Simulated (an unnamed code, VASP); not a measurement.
Two plane-wave programs on Si

File INCAR:

```
PREC = Accurate
ENCUT = 520
EDIFF = 1E-7
ISMEAR = 0
SIGMA = 0.05
LREAL = False
LASPH = True
NELM = 60
ALGO = Normal
ISIF = 2
LWAVE = False
LCHARG = False
GGA = PE
NBANDS = 11
```

File KPOINTS:

```
Automatic mesh
0
Gamma
  10 10 10
```

File POSCAR:

```
Si
1.0
    0.0000000000      2.6728664080      3.2063705430
    2.6728664080      0.0000000000      3.2063705430
    2.6728664080      2.6728664080      0.0000000000
Si
2
Direct
    0.5000000000      0.5000000000      0.5000000000
    0.7500000000      0.7500000000      0.7500000000
```

Input for the unnamed code:

```yaml
crystal:
  lattice:
    - [0.0, 2.672866408, 3.206370543]
    - [2.672866408, 0.0, 3.206370543]
    - [2.672866408, 2.672866408, 0.0]
  atoms:
    - { symbol: Si, position: [0.5, 0.5, 0.5] }
    - { symbol: Si, position: [0.75, 0.75, 0.75] }
basis:
  ecutwfc: 420
kpoints:
  mp_grid: { grid: [10, 10, 10] }
hamiltonian:
  xc: pbe
  pseudopotentials: { kind: paw, paw: { folder: soft_1 } }
scf:
  occupations: { method: gaussian, width: 0.05 }
output:
  forces: true
  stress: true
  eigenvalues: true
  write_density: true
  write_potential: true
  elf: true
  volumetric_format: npy
```

Alike in both runs: task single point; functional PBE; k mesh 10 × 10 × 10; occupations gaussian, width 0.05 eV; no spin polarisation.

```csv
,VASP,unnamed code
version,VASP 6.6.1,unnamed code
potentials or method,"VASP PAW PBE potentials, release 64 (Si), cutoff 520 eV","scalar-relativistic, plane waves, PAW"
valence electrons in the cell,8,8
```

```csv
,VASP,unnamed code,unnamed code less VASP
gap on the k mesh at the Fermi level (eV),none,none,-
pressure (GPa),-8.0,-8.0,+0.04
"traceless stress, the component that is largest in VASP (GPa)",-13.25,-13.23,+0.025
```

A gap of «none» marks a metal or a gap that the smearing closes.

Cost of the runs:

- unnamed code: 1.3 s of wall time on 1 thread of an AMD EPYC 9R45 (Zen 5), started by `dft run input.yaml --threads 1 --pin off --max-ram 2048MiB --backend cpu --events-out ev --progress --plain --runs-dir out`.

Each run was timed once on a shared host, so it is rough. A time includes anything else that the run computed. The unnamed code was a development build. These times show the scale of the cost.
